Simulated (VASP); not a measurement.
# HfSiO4 (Hafnon): a set of VASP runs, part 2 of 2

Several runs on HfSiO4 (Hafnon), each with its own level, job or cell. The start is a cell from a database of measured crystal structures.

VASP 6.6.1, plane waves and PAW; the level of theory is named at each step.

So far, pressure (GPa): step 2 (reference run, PBE) 5.79; step 3 (a single point (PBE + TS, atoms displaced, through ASE), PBE with TS) 3.70.

### Step 4. Relaxing cell and atoms (PBEsol, through ASE), changed input (continued)

Step by step:

```
step  energy less that of the first step (eV)  largest force (eV/Å)  pressure (GPa)  volume (Å³)
   1                                   0.0000                0.7816            0.32       128.80
   2                                   0.0773                1.2478           -2.93       129.20
   3                                  -0.0435                0.0809           -1.10       128.95
   4                                  -0.0447                0.0323            1.11       127.77
   5                                  -0.0464                0.0518            0.17       128.28
   6                                  -0.0472                0.0268            0.11       128.35
   7                                  -0.0474                0.0224            0.04       128.42
   8                                  -0.0474                0.0205            0.04       128.41
   9                                  -0.0474                0.0320           -0.13       128.48
  10                                  -0.0475                0.0014           -0.02       128.44
```

```
conventional cell, symmetrised  before  after  change
                         a (Å)   6.572  6.566  -0.1 %
                         b (Å)   6.572  6.566  -0.1 %
                         c (Å)   5.963  5.958  -0.1 %
              volume (Å³/atom)   10.73  10.70  -0.3 %
```

The atoms that moved most (Å, as changes of fractional coordinates times the final cell):

```
atom      dx      dy      dz  length
 O12   0.000  -0.006  -0.015   0.017
  O9  -0.006   0.000  -0.015   0.017
  O8   0.000   0.006   0.015   0.017
  O7   0.006   0.000   0.015   0.017
 O10   0.000   0.006  -0.015   0.017
 O11   0.006   0.000  -0.015   0.017
  O6   0.000  -0.006   0.015   0.017
  O5  -0.006   0.000   0.015   0.017
```

The relaxed structure:

```
Hf Si O
1.0
    -3.28317    3.28317    2.97881
     3.28317   -3.28317    2.97881
     3.28317    3.28317   -2.97881
Hf Si O
2 2 8
Cartesian
  0.0000 0.0000 0.0000
  0.0000 3.2832 1.4894
  0.0000 0.0000 2.9788
  3.2832 0.0000 1.4894
  2.0653 3.2832 1.0890
  3.2832 -1.2179 2.5784
  1.2179 0.0000 4.0678
  3.2832 1.2179 2.5784
  2.0653 0.0000 0.4004
  0.0000 1.2179 1.8898
  4.5011 0.0000 0.4004
  3.2832 2.0653 -1.0890
```

Numbers from this step:

```yaml
electrons: 76
bands: 50
irreducible_k_points: 18
symmetry_operations: 16
free_energy_toten: -113.2122 eV
fermi_energy: 4.089 eV
pressure: -0.01781 GPa
conduction_bottom_at_k: 0.2, 0.2, 0.2
least_direct_gap_at_k: 0.2, 0.2, 0.2
scf_cycles_over_all_ionic_steps: 71
gap_on_the_k_mesh: 5.399 eV
least_direct_gap_on_the_k_mesh: 5.782 eV
```

It ends with a largest force of 0.001 eV/Å.

### Step 5. Self-consistent run (PBE + rVV10 + U, through ASE)

This step: PBE with rVV10, DFT+U (Hf d 1 eV), spin-polarised from a ferromagnetic start; plane waves and PAW (Hf_pv, Si, O) (VASP 6.6.1).

A single point gives energy, forces and stress at these settings. LUSE_VDW switches on a nonlocal correlation term for dispersion. A Hubbard U penalises fractional filling of the localised shell, which semilocal functionals favour.

Contents of run.py:

```python
import numpy as np
from ase.calculators.vasp import Vasp
from ase.io import read
from ase.dft.bandgap import bandgap

atoms = read('HfSiO4.cif')

calc = Vasp(
    xc='pbe',
    pp='PBE',
    prec='Accurate',
    encut=520,
    ediff=1e-06,
    nelm=100,
    ismear=0,
    sigma=0.01,
    lreal=False,
    algo='Normal',
    luse_vdw=True,
    bparam=10.0,
    cparam=0.0093,
    lasph=True,
    nbands=56,
    ispin=2,
    ldau=True,
    ldautype=4,
    ldaul=[2, -1, -1],
    ldauu=[1.0, 0.0, 0.0],
    ldauj=[0.9, 0.0, 0.0],
    ldauprint=1,
    lmaxmix=4,
    lorbit=11,
    lwave=False,
    lcharg=False,
    kpar=4,
    isif=2,
    pp_version='64',
    setups={'Hf': '_pv', 'Si': '', 'O': ''},
    kpts=(5, 5, 5),
    gamma=True,
    txt='vasp.out',
    custom={'IVDW_NL': '2'},
    magmom=[0.5, 0.5, 0.0, 0.0, 0.0, 0.0, 0.0, 0.0, 0.0, 0.0, 0.0, 0.0],
)
atoms.calc = calc

print("energy (eV):", round(atoms.get_potential_energy(), 6))
print("Fermi level (eV):", round(calc.get_fermi_level(), 4))
print("forces (eV/A):")
print(np.round(atoms.get_forces(), 4))
print("stress (GPa, Voigt, tension positive):", np.round(atoms.get_stress() * 160.21766, 3))
print("magnetic moment (muB):", round(atoms.get_magnetic_moment(), 3))
gap, p1, p2 = bandgap(calc, direct=False)
print("gap on the mesh (eV):", round(gap, 4))
```

Contents of HfSiO4.cif:

```cif
data_HfSiO4
_cell_length_a 5.52166793
_cell_length_b 5.52166793
_cell_length_c 5.52166793
_cell_angle_alpha 106.95259047
_cell_angle_beta 106.95259047
_cell_angle_gamma 114.63520477
_space_group_name_H-M_alt 'P1'
_space_group_name_Hall 'P 1'
_space_group_IT_number 1
loop_
_space_group_symop_operation_xyz
'x,y,z'
loop_
_atom_site_label
_atom_site_type_symbol
_atom_site_symmetry_multiplicity
_atom_site_Wyckoff_symbol
_atom_site_fract_x
_atom_site_fract_y
_atom_site_fract_z
_atom_site_occupancy
Hf1 Hf 1 a 0.0000000000 0.0000000000 0.0000000000 1
Hf2 Hf 1 a 0.7500000000 0.2500000000 0.5000000000 1
Si1 Si 1 a 0.5000000000 0.5000000000 0.0000000000 1
Si2 Si 1 a 0.2500000000 0.7500000000 0.5000000000 1
O1 O 1 a 0.6802000000 0.4957000000 0.8155000000 1
O2 O 1 a 0.2457000000 0.9302000000 0.3155000000 1
O3 O 1 a 0.6802000000 0.8647000000 0.1845000000 1
O4 O 1 a 0.6147000000 0.9302000000 0.6845000000 1
O5 O 1 a 0.0698000000 0.3853000000 0.3155000000 1
O6 O 1 a 0.5043000000 0.3198000000 0.1845000000 1
O7 O 1 a 0.0698000000 0.7543000000 0.6845000000 1
O8 O 1 a 0.1353000000 0.3198000000 0.8155000000 1
```

Potentials, in the order of the species: Hf_pv, Si and O (PBE family, release 64).

On the command line:

```sh
$ export ASE_VASP_COMMAND="mpirun -np 4 vasp_std"
$ python run.py
```

It took 4.1 min on 4 MPI ranks of AMD EPYC 7R43, shared host; peak memory 2.7 GiB.

At this level the cell is under a pressure of 4.5 GPa, so at these settings it is away from equilibrium.

Numbers from this step:

```
bands                          : 56
free energy (TOTEN)            : -106.0858 eV
Fermi energy                   : 3.422 eV
pressure                       : 4.480 GPa
gap on the k-mesh              : 5.404 eV
least direct gap on the k-mesh : 5.790 eV
```

Force by atom:

```
atom  x (eV/Å)  y (eV/Å)  z (eV/Å)   size
 Hf1     0.000     0.000     0.000  0.000
 Hf2     0.000     0.000     0.000  0.000
 Si3     0.000     0.000     0.000  0.000
 Si4     0.000     0.000     0.000  0.000
  O5     0.458     0.130    -0.315  0.570
  O6    -0.073     0.470    -0.315  0.570
  O7    -0.073     0.470     0.315  0.570
  O8     0.458     0.130     0.315  0.570
  O9     0.073    -0.470    -0.315  0.570
 O10     0.073    -0.470     0.315  0.570
 O11    -0.458    -0.130     0.315  0.570
 O12    -0.458    -0.130    -0.315  0.570
```

The pressure is 4.48 GPa and the largest force 0.570 eV/Å, so the cell is not at a minimum at these settings.

### Step 6. Results

| Quantity | Value |
| --- | --- |
| pressure (PBE, 6×6×6 mesh) | 5.79 GPa (xx, yy, zz: 5.41, 5.41, 6.56) |
| gap on the k-mesh (PBE, 6×6×6 mesh) | 5.41 eV |
| pressure (PBE + TS, 5×5×5 mesh, atoms displaced, ferromagnetic start) | 3.70 GPa (xx, yy, zz: 2.88, 4.45, 3.77) |
| gap on the k-mesh (PBE + TS, 5×5×5 mesh, atoms displaced, ferromagnetic start) | 5.37 eV |
| moment of the cell (PBE + TS, 5×5×5 mesh, atoms displaced, ferromagnetic start) | 0 μB |
| pressure (PBE + rVV10 + U, 5×5×5 mesh, ferromagnetic start) | 4.48 GPa (xx, yy, zz: 4.42, 5.05, 3.97) |
| gap on the k-mesh (PBE + rVV10 + U, 5×5×5 mesh, ferromagnetic start) | 5.40 eV |
| moment of the cell (PBE + rVV10 + U, 5×5×5 mesh, ferromagnetic start) | 0 μB |

**Reading.** Total energies from different functionals or data sets have different zeros and can't be compared. Gaps read on different meshes can't be compared where a mesh misses the band edge. Relaxing cell and atoms (PBEsol, through ASE), changed input: The cell shrank by 0.3 % in volume. From the first step to the last the energy fell by 0.047 eV, and the largest move was 0.017 Å (O12 and 7 other atoms alike). Spin-orbit coupling is left out, and with elements this heavy it would split and shift bands near the edges, and it can change the kind of a small gap. No search among competing phases was made, and a listed structure need not be the one stable at ambient conditions. All values are for a static lattice at zero temperature.

[Lines on the potential files, build, host, timing and source positions are cut from VASP's logs without a mark.]

[Logs are printed without paths, hosts, clocks, repeated set-up lines and the standing remarks that a program may print on its own settings, such as how far it seeks lower states.]

[Hosts, paths, dates, database ids (printed as entryN), source tags and the programs' standing remarks are cut or masked in the printed files.]

[A measured line is paired with the nearest computed mode of its activity, which favours agreement.]

[In band tables of VASP the shares of atoms and orbitals are scaled to a sum of 1 inside the atoms' spheres.]
